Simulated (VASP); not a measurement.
# LaGe12Pt4 (Im-3) in VASP: relaxation of cell and atoms with PBEsol

Aim: the relaxation of cell and atoms of LaGe12Pt4 with PBEsol.

All numbers are computed with VASP 6.6.1; they aren't measurements. Logs are shortened: lines on timing, memory, paths and dates and some standing lists are left out, and cuts for length are marked.

**1. The cell of the first run**

The structure is cubic, space group Im-3 (No. 204). Conventional cell: a = 8.737 Å, b = 8.737 Å, c = 8.737 Å, α = 90.00°, β = 90.00°, γ = 90.00°. La (site symmetry m-3) has 12 Ge at 3.37 Å and 8 Pt at 3.78 Å within 4.4 Å. Within 3.4 Å of Ge (site symmetry m) lie 2 Pt at 2.52 Å and 6 Ge at 2.54 to 3.31 Å and 1 La at 3.37 Å. Pt (site symmetry -3) has 6 Ge at 2.52 Å within 3.3 Å.

**2. Relaxation of cell and atoms, PBEsol**

Contents of INCAR:

```
PREC = Accurate
ENCUT = 500
EDIFF = 1E-7
ISMEAR = 0
SIGMA = 0.1
LREAL = F
LASPH = T
NELM = 200
ALGO = Normal
ISIF = 3
LWAVE = F
LCHARG = F
GGA = PS
IBRION = 2
NSW = 70
EDIFFG = -0.005
GGA_COMPAT = F
NELMIN = 4
LMAXMIX = 6
KPAR = 4
```

Contents of KPOINTS:

```
Automatic mesh
0
Gamma
  6 6 6
```

Contents of POSCAR:

```
LaGe12Pt4
1.0
   -4.3684889040      4.3684889040      4.3684889040
    4.3684889040     -4.3684889040      4.3684889040
    4.3684889040      4.3684889040     -4.3684889040
La Ge Pt
1 12 4
Direct
    0.0000000000      0.0000000000      0.0000000000
    0.3545982415      0.2038231806      0.8492249391
    0.6454017585      0.7961768194      0.1507750609
    0.6454017585      0.4946266976      0.8492249391
    0.3545982415      0.5053733024      0.1507750609
    0.2038231806      0.8492249391      0.3545982415
    0.7961768194      0.1507750609      0.6454017585
    0.4946266976      0.8492249391      0.6454017585
    0.5053733024      0.1507750609      0.3545982415
    0.8492249391      0.3545982415      0.2038231806
    0.1507750609      0.6454017585      0.7961768194
    0.8492249391      0.6454017585      0.4946266976
    0.1507750609      0.3545982415      0.5053733024
    0.0000000000      0.0000000000      0.5000000000
    0.5000000000      0.0000000000      0.0000000000
    0.0000000000      0.5000000000      0.0000000000
    0.5000000000      0.5000000000      0.5000000000
```

Potentials or basis: VASP PAW PBE potentials, release 64 (La, Ge_d, Pt).

The run is started by

```
$ cat potpaw_PBE.64/La/POTCAR potpaw_PBE.64/Ge_d/POTCAR potpaw_PBE.64/Pt/POTCAR > POTCAR
$ mpirun -np 4 vasp_std > vasp.out
```

OUTCAR:

```text
PREC = Accurate
   ENCUT = 500
   EDIFF = 1E-7
   ISMEAR = 0
   LREAL = F
   LASPH = T
   NELM = 200
   ISIF = 3
   GGA = PS
   IBRION = 2
   NSW = 70
   EDIFFG = -0.005
   NELMIN = 4

 ion  position               nearest neighbor table
   1  0.000  0.000  0.000-
   2  0.355  0.204  0.849-  14 2.52  15 2.52   4 2.54   5 2.63
   3  0.645  0.796  0.151-  14 2.52  15 2.52   5 2.54   4 2.63
   4  0.645  0.495  0.849-  16 2.52  17 2.52   2 2.54   3 2.63
   5  0.355  0.505  0.151-  16 2.52  17 2.52   3 2.54   2 2.63
   6  0.204  0.849  0.355-  14 2.52  16 2.52   8 2.54   9 2.63
   7  0.796  0.151  0.645-  14 2.52  16 2.52   9 2.54   8 2.63
   8  0.495  0.849  0.645-  15 2.52  17 2.52   6 2.54   7 2.63
   9  0.505  0.151  0.355-  15 2.52  17 2.52   7 2.54   6 2.63
  10  0.849  0.355  0.204-  16 2.52  15 2.52  12 2.54  13 2.63
  11  0.151  0.645  0.796-  16 2.52  15 2.52  13 2.54  12 2.63
  12  0.849  0.645  0.495-  14 2.52  17 2.52  10 2.54  11 2.63
  13  0.151  0.355  0.505-  14 2.52  17 2.52  11 2.54  10 2.63
  14  0.000  0.000  0.500-   2 2.52   3 2.52   6 2.52   7 2.52  12 2.52  13 2.52
  15  0.500  0.000  0.000-   2 2.52   3 2.52   8 2.52   9 2.52  10 2.52  11 2.52
  16  0.000  0.500  0.000-   4 2.52   5 2.52   6 2.52   7 2.52  10 2.52  11 2.52
  17  0.500  0.500  0.500-   4 2.52   5 2.52   8 2.52   9 2.52  12 2.52  13 2.52

  LATTYP: Found a body centered cubic cell.
 ALAT       =     8.7369778080

  Lattice vectors:

 A1 = (  -4.3684889040,   4.3684889040,   4.3684889040)
 A2 = (   4.3684889040,  -4.3684889040,   4.3684889040)
 A3 = (   4.3684889040,   4.3684889040,  -4.3684889040)

Analysis of symmetry for initial positions (statically):
=====================================================================
 Subroutine PRICEL returns:
 Original cell was already a primitive cell.

 Routine SETGRP: Setting up the symmetry group for a
 body centered cubic supercell.

 Subroutine GETGRP returns: Found 24 space group operations
 (whereof 24 operations were pure point group operations)
 out of a pool of 48 trial point group operations.

The static configuration has the point symmetry T_h .

Analysis of symmetry for dynamics (positions and initial velocities):
=====================================================================
 Subroutine PRICEL returns:
 Original cell was already a primitive cell.

 Routine SETGRP: Setting up the symmetry group for a
 body centered cubic supercell.

 Subroutine GETGRP returns: Found 24 space group operations
 (whereof 24 operations were pure point group operations)
 out of a pool of 48 trial point group operations.

The dynamic configuration has the point symmetry T_h .

 Subroutine INISYM returns: Found 24 space group operations
 (whereof 24 operations are pure point group operations),
 and found     1 'primitive' translations

----------------------------------------------------------------------------------------

                                     Primitive cell

  volume of cell :     333.4676

  direct lattice vectors                    reciprocal lattice vectors
    -4.368488904  4.368488904  4.368488904     0.000000000  0.114456054  0.114456054
     4.368488904 -4.368488904  4.368488904     0.114456054  0.000000000  0.114456054
     4.368488904  4.368488904 -4.368488904     0.114456054  0.114456054  0.000000000

  length of vectors
     7.566444734  7.566444734  7.566444734     0.161865303  0.161865303  0.161865303

  position of ions in fractional coordinates (direct lattice)
     0.000000000  0.000000000  0.000000000
     0.354598241  0.203823181  0.849224939
     0.645401759  0.796176819  0.150775061
     0.645401759  0.494626698  0.849224939
     0.354598241  0.505373302  0.150775061
     0.203823181  0.849224939  0.354598241
[... 9 lines left out ...]
     0.000000000  0.500000000  0.000000000
     0.500000000  0.500000000  0.500000000

  ion indices of the primitive-cell ions
   primitive index   ion index
                 1           1
                 2           2
                 3           3
                 4           4
                 5           5
                 6           6
[... 9 lines left out ...]
                16          16
                17          17

----------------------------------------------------------------------------------------

 KPOINTS: Automatic mesh

Automatic generation of k-mesh.
 Grid dimensions read from file:
 generate k-points for:    6    6    6

 Generating k-lattice:

  Cartesian coordinates                     Fractional coordinates (reciprocal lattice)
     0.000000000  0.019076009  0.019076009     0.166666667  0.000000000  0.000000000
     0.019076009  0.000000000  0.019076009     0.000000000  0.166666667  0.000000000
     0.019076009  0.019076009  0.000000000     0.000000000  0.000000000  0.166666667

  Length of vectors
     0.026977551  0.026977551  0.026977551

  Shift w.r.t. Gamma in fractional coordinates (k-lattice)
     0.000000000  0.000000000  0.000000000

 Subroutine IBZKPT returns following result:
 ===========================================

 Found     18 irreducible k-points:

 Following reciprocal coordinates:
            Coordinates               Weight
  0.000000  0.000000  0.000000      1.000000
  0.166667  0.000000  0.000000     12.000000
  0.333333  0.000000  0.000000     12.000000
  0.500000  0.000000  0.000000      6.000000
  0.166667  0.166667  0.000000     24.000000
  0.333333  0.166667  0.000000     24.000000
[... 10 lines left out ...]
  0.500000  0.500000  0.333333     12.000000
  0.500000  0.500000  0.500000      1.000000
   k-points           NKPTS =     18   k-points in BZ     NKDIM =     18   number of bands    NBANDS=    131
   number of dos      NEDOS =    301   number of ions     NIONS =     17
   total plane-waves  NPLWV = 175616
   dimension x,y,z NGX =    56 NGY =   56 NGZ =   56
   dimension x,y,z NGXF=   112 NGYF=  112 NGZF=  112
   ions per type =               1  12   4
   NGX,Y,Z   is equivalent  to a cutoff of  12.30, 12.30, 12.30 a.u.
   NGXF,Y,Z  is equivalent  to a cutoff of  24.61, 24.61, 24.61 a.u.
 SYSTEM =  unknown system
   PREC   = accura    normal or accurate (medium, high low for compatibility)
   ISTART =      0    job   : 0-new  1-cont  2-samecut
   ICHARG =      2    charge: 1-file 2-atom 10-const
   ISPIN  =      1    spin polarized calculation?
   LNONCOLLINEAR =      F non collinear calculations
   LSORBIT =      F    spin-orbit coupling
   LASPH  =      T    aspherical Exc in radial PAW
   ENCUT  =  500.0 eV  36.75 Ry    6.06 a.u.  13.80 13.80 13.80*2*pi/ulx,y,z
   NELM   =    200;   NELMIN=  4; NELMDL= -5     # of ELM steps
   EDIFF  = 0.1E-06   stopping-criterion for ELM
   LREAL  =      F    real-space projection
   EDIFFG = -.5E-02   stopping-criterion for IOM
   NSW    =     70    number of steps for IOM
   IBRION =      2    ionic relax: 0-MD 1-quasi-New 2-CG
   NFREE  =      1    steps in history (QN), initial steepest desc. (CG)
   ISIF   =      3    stress and relaxation
   ISYM   =      2    0-nonsym 1-usesym 2-fastsym
   POTIM  = 0.5000    time-step for ionic-motion
   TEBEG  =    0.0;   TEEND  =   0.0 temperature during run
   PSTRESS=    0.0 pullay stress
   NELECT =     219.0000    total number of electrons
   NUPDOWN=      -1.0000    fix difference up-down
   EMIN   =  10.00;   EMAX   =-10.00  energy-range for DOS
   EFERMI =   0.00;   METHOD = LEGACY
   ISMEAR =     0;   SIGMA  =   0.10  broadening in eV -4-tet -1-fermi 0-gaus
   EFERMI_NEDOS =   21; number of points for ismear=-14 and -15
   IALGO  =     38    algorithm
   IMIX   =      4    mixing-type and parameters
     AMIX     =   0.40;   BMIX     =  1.00
     AMIX_MAG =   1.60;   BMIX_MAG =  1.00
  volume/ion in A,a.u.               =      19.62       132.37
  Fermi-wavevector in a.u.,A,eV,Ry     =   1.423000  2.689081 27.550840  2.024930
  Thomas-Fermi vector in A             =   2.543644
   LORBIT       =      0    0 simple, 1 ext, 2 COOP (PROOUT), +10 PAW based schemes
   GGA     = PS    functional components
   LHFCALC =     F    Hartree Fock is set to
   AEXX    =    0.0000 exact exchange contribution
   IVDW    =     0    specifies the selected vdW correction
   LEPSILON=     F    determine dielectric tensor
   LRPA    =     F    only Hartree local field effects (RPA)
 conjugate gradient relaxation of ions
 non-spin polarized calculation
 Gauss-broadening in eV      SIGMA  =   0.10
  energy-cutoff  :      500.00
  volume of cell :      333.47
 maximum number of plane-waves:      8488
   NGX = 27   NGY = 27   NGZ = 27

--------------------------------------- Ionic step        1  -------------------------------------------

 number of electron     218.9999987 magnetization

 Free energy of the ion-electron system (eV)
  ---------------------------------------------------
  ext. energy  EPLUGINS =         0.00000000
  ---------------------------------------------------
  free energy    TOTEN  =       -99.99041543 eV

  energy without entropy =      -99.93176246  energy(sigma->0) =      -99.96108895

------------------------ aborting loop because EDIFF is reached ----------------------------------------

  FORCE on cell =-STRESS in cart. coord.  units (eV):
  Direction    XX          YY          ZZ          XY          YZ          ZX
  --------------------------------------------------------------------------------------
  -------------------------------------------------------------------------------------
  Total       -9.5975107     -9.5975107     -9.5975107      0.0000000     -0.0000000      0.0000000
  in kB      -46.1121619    -46.1121619    -46.1121619      0.0000000     -0.0000000      0.0000000
  external PRESSURE =     -46.1121619 kB  Pullay stress =       0.0000000 kB
[... 291 lines left out ...]
  energy  without entropy=     -100.1368002317  energy(sigma->0) =     -100.16559253

--------------------------------------- Ionic step        7  -------------------------------------------

 number of electron     219.0000037 magnetization

 Free energy of the ion-electron system (eV)
  ---------------------------------------------------
  ext. energy  EPLUGINS =         0.00000000
  ---------------------------------------------------
  free energy    TOTEN  =      -100.19443171 eV

  energy without entropy =     -100.13686318  energy(sigma->0) =     -100.16564745

 E-fermi :   7.2281     XC(G=0): -11.5988

 val. band max:        7.2221643524   @ k =   0.3333   0.0000   0.0000
 cond. band min:       7.2298759128   @ k =   0.1667   0.0000   0.0000
 fundamental gap:      0.0077115605
 Fermi energy:         7.2280626601

 k-point     1 :       0.0000    0.0000    0.0000
  band No.  band energies     occupation
      1     -25.4427      2.00000
      2     -17.0119      2.00000
      3     -17.0119      2.00000
      4     -17.0032      2.00000
      5     -16.9433      2.00000
      6     -16.9433      2.00000
[... 2221 lines left out ...]
    120       9.4958      0.00000
    121       9.4958      0.00000
 [bands above 121 left out]

------------------------ aborting loop because EDIFF is reached ----------------------------------------

  FORCE on cell =-STRESS in cart. coord.  units (eV):
  Direction    XX          YY          ZZ          XY          YZ          ZX
  --------------------------------------------------------------------------------------
  -------------------------------------------------------------------------------------
  Total       -0.0209226     -0.0209226     -0.0209226      0.0000000      0.0000000      0.0000000
  in kB       -0.1047840     -0.1047840     -0.1047840      0.0000000      0.0000000      0.0000000
  external PRESSURE =      -0.1047840 kB  Pullay stress =       0.0000000 kB
[... 32 lines left out ...]
  FREE ENERGIE OF THE ION-ELECTRON SYSTEM (eV)
  ---------------------------------------------------
  free  energy   TOTEN  =      -100.1944317084 eV

  energy  without entropy=     -100.1368631840  energy(sigma->0) =     -100.16564745

 reached required accuracy - stopping structural energy minimisation
```

Run time: 18 min. Hardware: 4 MPI ranks of Intel Xeon 6975P-C (Granite Rapids), shared host; peak memory 0.87 GiB.

What came out:

- Free energy: -100.1944 eV
- Relaxed volume: 18.82 Å³/atom
- Relaxed cell: a = 7.463 Å, b = 7.463 Å, c = 7.463 Å, α = 109.47°, β = 109.47°, γ = 109.47°
- Space group after relaxing (to 0.1 Å): Im-3 (No. 204)
- Energy gained by relaxing: 12.0 meV/atom
- Ionic steps: 7
- Pressure after relaxing: 0.0 GPa
- Band gap on the k mesh: zero (an odd number of electrons rules out a gap without spin polarisation)

Forces on the atoms (eV/Å):
```
La   0.000  0.000  0.000
Ge   0.002  0.000 -0.001
Ge  -0.002  0.000  0.001
Ge   0.002  0.000  0.001
Ge  -0.002  0.000 -0.001
Ge   0.000 -0.001  0.002
Ge   0.000  0.001 -0.002
Ge   0.000  0.001  0.002
Ge   0.000 -0.001 -0.002
Ge  -0.001  0.002  0.000
Ge   0.001 -0.002  0.000
Ge   0.001  0.002  0.000
Ge  -0.001 -0.002  0.000
Pt   0.000  0.000  0.000
Pt   0.000  0.000  0.000
Pt   0.000  0.000  0.000
Pt   0.000  0.000  0.000
```

Step by step:
```
step  energy change (eV)  largest force (eV/Å)  pressure (GPa)  volume (Å³)
   1              0.0000                0.0936           -4.61       333.47
   2              0.0181                0.1492            5.65       306.96
   3             -0.2039                0.0145           -0.05       320.05
   4             -0.2039                0.0170            0.06       319.78
   5             -0.2040                0.0062           -0.06       320.06
   6             -0.2040                0.0078           -0.04       320.02
   7             -0.2040                0.0028           -0.01       319.91
```

Final structure:
```cif
data_structure
_symmetry_space_group_name_H-M 'P 1'
_symmetry_Int_Tables_number 1
_cell_length_a 7.4625
_cell_length_b 7.4625
_cell_length_c 7.4625
_cell_angle_alpha 109.471
_cell_angle_beta 109.471
_cell_angle_gamma 109.471
_cell_volume 319.91
loop_
_atom_site_label
_atom_site_type_symbol
_atom_site_fract_x
_atom_site_fract_y
_atom_site_fract_z
_atom_site_occupancy
La1 La 0.00000 0.00000 0.00000 1
Ge1 Ge 0.35451 0.20366 0.84915 1
Ge2 Ge 0.64549 0.79634 0.15085 1
Ge3 Ge 0.64549 0.49464 0.84915 1
Ge4 Ge 0.35451 0.50536 0.15085 1
Ge5 Ge 0.20366 0.84915 0.35451 1
Ge6 Ge 0.79634 0.15085 0.64549 1
Ge7 Ge 0.49464 0.84915 0.64549 1
Ge8 Ge 0.50536 0.15085 0.35451 1
Ge9 Ge 0.84915 0.35451 0.20366 1
Ge10 Ge 0.15085 0.64549 0.79634 1
Ge11 Ge 0.84915 0.64549 0.49464 1
Ge12 Ge 0.15085 0.35451 0.50536 1
Pt1 Pt 0.00000 0.00000 0.50000 1
Pt2 Pt 0.50000 0.00000 0.00000 1
Pt3 Pt 0.00000 0.50000 0.00000 1
Pt4 Pt 0.50000 0.50000 0.50000 1
```

Levels at points of the mesh, in eV from the Fermi level:
| k point | band 108 | band 109 | band 110 | band 111 | band 112 | band 113 |
| --- | --- | --- | --- | --- | --- | --- |
| (0.00, 0.00, 0.00) | 0.06 | 0.06 | 0.56 | 0.56 | 1.28 | 1.28 |
| (0.50, 0.00, 0.00) | -0.27 | 0.01 | 0.25 | 0.44 | 0.54 | 1.75 |
| (0.50, 0.50, 0.50) | -1.38 | -1.38 | -0.81 | -0.81 | -0.81 | 1.61 |

Caveat: the PAW data sets were made with another functional, which shifts forces and pressure a little; spin-orbit coupling is left out, which moves the levels of the heavy elements; an odd number of electrons without spin polarisation forces a metal; a magnetic or distorted state may lie lower.
